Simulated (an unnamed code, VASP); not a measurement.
# Cross-check of ZrSe2 between VASP and the unnamed code, part 2 of 2

One calculation is typed for both programs; each brings its own data sets and cutoff. How far apart do they land?

VASP 6.6.1 and the unnamed code.

So far: The structure; the unnamed code: band structure, PBE0.

**3. VASP: band structure, PBE0**

Level of this step: PBE0; plane waves and PAW (Zr_sv, Se) (VASP).

The same cell, functional, mesh and smearing now go to VASP, with its own data sets and cutoff.

Lines of VASP's logs that name or quote its potential files are left out.

Contents of INCAR:

```
SYSTEM = ZrSe2
PREC = Accurate
ENCUT = 350
EDIFF = 1E-06
NELM = 100
ISMEAR = 0
SIGMA = 0.03
LREAL = .FALSE.
ALGO = Normal
LHFCALC = .TRUE.
AEXX = 0.25
GGA = PE
LASPH = .TRUE.
NBANDS = 18
PRECFOCK = Fast
HFRCUT = -1
LORBIT = 11
LWAVE = .FALSE.
LCHARG = .FALSE.
KPAR = 4
```

Contents of POSCAR:

```
ZrSe2
1.0
    3.7660001426      0.0000000000      0.0000000000
   -1.8830000713      3.2614517942      0.0000000000
    0.0000000000      0.0000000000      6.1500000000
Zr Se
1 2
Direct
    0.0000000000      0.0000000000      0.0000000000
    0.3333333333      0.6666666667      0.2441175900
    0.6666666667      0.3333333333      0.7558824100
```

Contents of KPOINTS:

```
Automatic mesh
0
Gamma
5 5 3
0 0 0
```

Contents of KPOINTS_OPT:

```
Line mode
10
Line-mode
Reciprocal
  0.00000000   0.00000000   0.00000000 GAMMA
  0.50000000   0.00000000   0.00000000 M

  0.50000000   0.00000000   0.00000000 M
  0.33333333   0.33333333   0.00000000 K

  0.33333333   0.33333333   0.00000000 K
  0.00000000   0.00000000   0.00000000 GAMMA

  0.00000000   0.00000000   0.00000000 GAMMA
  0.00000000   0.00000000   0.50000000 A

  0.00000000   0.00000000   0.50000000 A
  0.50000000   0.00000000   0.50000000 L

  0.50000000   0.00000000   0.50000000 L
  0.33333333   0.33333333   0.50000000 H

  0.33333333   0.33333333   0.50000000 H
  0.00000000   0.00000000   0.50000000 A

  0.50000000   0.00000000   0.50000000 L
  0.50000000   0.00000000   0.00000000 M

  0.33333333   0.33333333   0.00000000 K
  0.33333333   0.33333333   0.50000000 H
```

Potentials, in the order of the species: Zr_sv and Se (PBE family, release 64).

On the command line:

```bash
$ mpirun -np 4 vasp_std
```

Numbers of over 12 decimals in the logs are rounded to 6 here.

What it wrote:

```text
[banner, memory and clock lines left out]
running    4 mpi-ranks, on    1 nodes
 distrk:  each k-point on    1 cores,    4 groups
 distr:  one band on    1 cores,    1 groups

 POSCAR found type information on POSCAR ZrSe
 POSCAR found :  2 types and       3 ions
 LDA part: xc-table for (Slater+PW92), standard interpolation
 found WAVECAR, reading the header
 POSCAR, INCAR and KPOINTS ok, starting setup
 FFT: planning ... GRIDC
 FFT: planning ... GRID_SOFT
 FFT: planning ... GRID
 HFRCUT set to (new)   11.058928
 reading WAVECAR
 the WAVECAR file was read successfully
 initial charge from wavefunction
 entering main loop
       N       E                     dE             d eps       ncg     rms          rms(c)
DAV:   1    -0.253120671247E+02   -0.25312E+02   -0.17968E+00   440   0.725E+00    0.288E+00
DAV:   2    -0.253024809233E+02    0.95862E-02   -0.83663E-02   446   0.219E+00    0.194E+00
DAV:   3    -0.252960612099E+02    0.64197E-02   -0.48428E-02   472   0.126E+00    0.125E+00
DAV:   4    -0.252977742148E+02   -0.17130E-02   -0.67691E-03   648   0.426E-01    0.739E-01
DAV:   5    -0.252968823938E+02    0.89182E-03   -0.13064E-03   482   0.250E-01    0.400E-01
DAV:   6    -0.252968452580E+02    0.37136E-04   -0.85214E-04   532   0.159E-01    0.192E-01
DAV:   7    -0.252968480680E+02   -0.28100E-05   -0.58677E-05   524   0.497E-02    0.105E-01
DAV:   8    -0.252968347476E+02    0.13320E-04   -0.22746E-05   498   0.316E-02    0.604E-02
DAV:   9    -0.252968359392E+02   -0.11915E-05   -0.94687E-06   562   0.183E-02    0.323E-02
DAV:  10    -0.252968363823E+02   -0.44317E-06   -0.10864E-06   288   0.904E-03
   1 F= -.25296836E+02 E0= -.25296836E+02  d E =-.386073E-36
 Start KPOINTS_OPT (optional k-point list driver)
k-point batch [1-12\90]
       N       E                     dE             ncg
DAV:   1    -0.124400998424E+04   -0.58416E+04      432
DAV:   2    -0.322945571585E+04   -0.19854E+04      556
DAV:   3    -0.339989738276E+04   -0.17044E+03      690
DAV:   4    -0.340429468483E+04   -0.43973E+01      566
DAV:   5    -0.340442815943E+04   -0.13347E+00      672
DAV:   6    -0.340443205065E+04   -0.38912E-02      658
DAV:   7    -0.340443210639E+04   -0.55734E-04      654
DAV:   8    -0.340443210760E+04   -0.12097E-05      464
DAV:   9    -0.340443210764E+04   -0.49617E-07      496
[...]
k-point batch [85-90\90]
       N       E                     dE             ncg
DAV:   1     0.347641485933E+04   -0.52242E+04      216
DAV:   2     0.252806244424E+04   -0.94835E+03      248
DAV:   3     0.245107232904E+04   -0.76990E+02      344
DAV:   4     0.244829219346E+04   -0.27801E+01      302
DAV:   5     0.244821744044E+04   -0.74753E-01      314
DAV:   6     0.244821612831E+04   -0.13121E-02      314
DAV:   7     0.244821609868E+04   -0.29625E-04      314
DAV:   8     0.244821609814E+04   -0.54299E-06      230
```

From OUTCAR (step 3):

```text
ion  position               nearest neighbor table
   1  0.000  0.000  0.000-   2 2.64   3 2.64   3 2.64   2 2.64   3 2.64   2 2.64
   2  0.333  0.667  0.244-   1 2.64   1 2.64   1 2.64
   3  0.667  0.333  0.756-   1 2.64   1 2.64   1 2.64

  LATTYP: Found a hexagonal cell.
 ALAT       =     3.7660001426
 C/A-ratio  =     1.6330323333

 Subroutine GETGRP returns: Found 12 space group operations
 (whereof 12 operations were pure point group operations)

The static configuration has the point symmetry D_3d.

 Found     12 irreducible k-points:

   k-points           NKPTS =     12   k-points in BZ     NKDIM =     75   number of bands    NBANDS=     18

   dimension x,y,z NGX =    24 NGY =   24 NGZ =   40
   dimension x,y,z NGXF=    48 NGYF=   48 NGZF=   80

   ENCUT  =  350.0 eV  25.72 Ry    5.07 a.u.   5.74  5.74  9.38*2*pi/ulx,y,z

   NELECT =      24.0000    total number of electrons

 k-points in reciprocal lattice and weights: Automatic mesh
   0.00000000  0.00000000  0.00000000       0.013
   0.20000000 -0.00000000  0.00000000       0.080
   0.40000000 -0.00000000  0.00000000       0.080
   0.20000000  0.20000000  0.00000000       0.080
   0.40000000  0.20000000  0.00000000       0.080
   0.00000000  0.00000000  0.33333333       0.027
   0.20000000 -0.00000000  0.33333333       0.080
   0.00000000  0.20000000  0.33333333       0.080
   0.40000000 -0.00000000  0.33333333       0.080
   0.00000000  0.40000000  0.33333333       0.080
   0.20000000  0.20000000  0.33333333       0.160
   0.40000000  0.20000000  0.33333333       0.160

  exchange ACFDT corr.  =         0.00000000  see jH, gK, PRB 81, 115126

 average (electrostatic) potential at core
       1 -74.9228       2 -48.9977       3 -48.9977

 E-fermi :   3.8933

 k-point     1 :       0.0000    0.0000    0.0000
  band No.  band energies     occupation
    ...
      8       0.3206      2.00000
      9       0.3206      2.00000
     10       3.5845      2.00000
     11       3.5845      2.00000
     12       3.6327      2.00000
     13       6.1275      0.00000
     14       6.1275      0.00000
     15       6.9314      0.00000
     16       9.8478      0.00000
     17       9.8478      0.00000
    ...

 k-point     2 :       0.2000   -0.0000    0.0000
  band No.  band energies     occupation
    ...
      8      -0.0965      2.00000
      9       0.5396      2.00000
     10       1.2383      2.00000
     11       2.6150      2.00000
     12       3.3738      2.00000
     13       6.1028      0.00000
     14       7.1714      0.00000
     15       7.4609      0.00000
     16       9.3039      0.00000
     17       9.7912      0.00000
    ...

 k-point     3 :       0.4000   -0.0000    0.0000
  band No.  band energies     occupation
    ...
      8      -0.0073      2.00000
      9       0.3278      2.00000
     10       0.6508      2.00000
     11       1.7260      2.00000
     12       2.0557      2.00000
     13       5.7116      0.00000
     14       7.8037      0.00000
     15       8.2351      0.00000
     16      10.1819      0.00000
     17      10.5197      0.00000
    ...

  energy-cutoff  :      350.00
  volume of cell :       75.54
      direct lattice vectors                 reciprocal lattice vectors
     3.766000143  0.000000000  0.000000000     0.265533713  0.153305961  0.000000000
    -1.883000071  3.261451794  0.000000000     0.000000000  0.306611921  0.000000000
     0.000000000  0.000000000  6.150000000     0.000000000  0.000000000  0.162601626

 POSITION                                       TOTAL-FORCE (eV/Angst)
 -----------------------------------------------------------------------------------
      0.00000      0.00000      0.00000         0.000000      0.000000      0.000000
     -0.00000      2.17430      1.50132         0.000000     -0.000000      0.735536
      1.88300      1.08715      4.64868        -0.000000      0.000000     -0.735536
 -----------------------------------------------------------------------------------
    total drift:                               -0.000000     -0.000000     -0.000000

  FREE ENERGIE OF THE ION-ELECTRON SYSTEM (eV)
  ---------------------------------------------------
  free  energy   TOTEN  =       -25.2968363823 eV

  energy  without entropy=      -25.2968363823  energy(sigma->0) =      -25.29683638

 total charge
# of ion       s       p       d       tot
------------------------------------------
    1        2.172   6.029   1.394   9.595
    2        1.470   2.497   0.030   3.997
    3        1.470   2.497   0.030   3.997
--------------------------------------------------
tot          5.112  11.022   1.454  17.589

[... 3 further parts left out ...]
```

**4. Comparison**

Known differences besides the PAW data sets themselves: exact exchange at q = 0 is treated differently, which shows on coarse meshes; VASP keeps PBE cores, the unnamed code makes them for the functional; the data sets hold 44 valence electrons in the unnamed code (default PAW (the set named soft_2) files) and 24 in VASP; the cutoff is 420 eV in the unnamed code and 350 eV in VASP; VASP takes a coarser grid for exact exchange (PRECFOCK = Fast). Total energies have different zeros and are not compared.

Both answers:

```
                     quantity  unnamed  VASP  difference
gap over the path points (eV)   1.741  1.755      -0.013
```

Forces (eV/Å; atoms numbered as in POSCAR):

| atom | unnamed code x, y, z | VASP x, y, z |
| --- | --- | --- |
| Zr1 | 0.000, 0.000, 0.000 | 0.000, 0.000, 0.000 |
| Se2 | 0.000, 0.000, 0.745 | 0.000, 0.000, 0.736 |
| Se3 | 0.000, 0.000, -0.745 | 0.000, 0.000, -0.736 |

Levels at points of the path, from each program's valence-band top (eV; 4 filled, then empty):

| k (reciprocal lattice) | unnamed code | VASP |
| --- | --- | --- |
| 0.000 0.000 0.000 | -3.34 -0.05 -0.05 -0.02 2.45 2.45 3.25 | -3.34 -0.07 -0.07 -0.02 2.47 2.47 3.27 |
| 0.444 0.000 0.000 | -3.15 -3.02 -2.24 -1.61 2.00 4.20 4.60 | -3.14 -3.02 -2.23 -1.61 2.01 4.20 4.61 |
| 0.389 0.222 0.000 | -3.39 -2.79 -2.75 -2.05 3.07 4.23 4.31 | -3.38 -2.78 -2.74 -2.04 3.08 4.23 4.31 |
| 0.185 0.185 0.000 | -3.87 -2.90 -2.29 -0.98 2.82 3.71 4.49 | -3.86 -2.89 -2.28 -0.98 2.83 3.71 4.50 |
| 0.037 0.037 0.000 | -3.31 -0.45 -0.23 0.00 2.57 2.61 3.31 | -3.31 -0.45 -0.24 0.00 2.58 2.62 3.33 |
| 0.000 0.000 0.111 | -3.33 -0.29 -0.07 -0.07 2.45 2.45 3.35 | -3.33 -0.29 -0.09 -0.09 2.47 2.47 3.37 |
| 0.000 0.000 0.500 | -3.29 -2.27 -0.22 -0.22 2.42 2.42 3.70 | -3.29 -2.26 -0.23 -0.23 2.44 2.44 3.72 |
| 0.444 0.000 0.500 | -3.18 -2.82 -1.32 -1.17 1.78 4.20 4.55 | -3.18 -2.81 -1.33 -1.17 1.79 4.20 4.56 |
| 0.500 0.000 0.500 | -3.20 -2.90 -1.31 -1.13 1.74 4.21 4.59 | -3.19 -2.90 -1.31 -1.13 1.75 4.21 4.59 |
| 0.389 0.222 0.500 | -3.29 -2.93 -2.40 -1.83 2.86 4.07 4.17 | -3.28 -2.92 -2.39 -1.82 2.87 4.08 4.17 |

The forces differ by 4.6 meV/Å r.m.s., which is 1.3 % of the r.m.s. force of 0.35 eV/Å (both taken over all components). Among the levels compared (up to four filled and three empty ones at each point), filled levels agree within 19 meV and empty ones within 24 meV.

**5. Results**

| Item | Value |
| --- | --- |
| difference in gap over the path points (band structure, PBE0) | -0.013 eV |

What this shows: The difference in gap over the path points is -0.013 eV (band structure, PBE0), within the 0.08 eV picked in this series as the mark of a large difference. Differences of this kind measure data sets and numerical settings, not the functional's error against experiment.

[Lines on the potential files, build, host, timing and source positions are cut from VASP's logs without a mark.]

[Logs are printed without paths, hosts, clocks, repeated set-up lines and the standing remarks that a program may print on its own settings, such as how far it seeks lower states.]

[Hosts, paths, dates, database ids (printed as entryN), source tags and the programs' standing remarks are cut or masked in the printed files.]
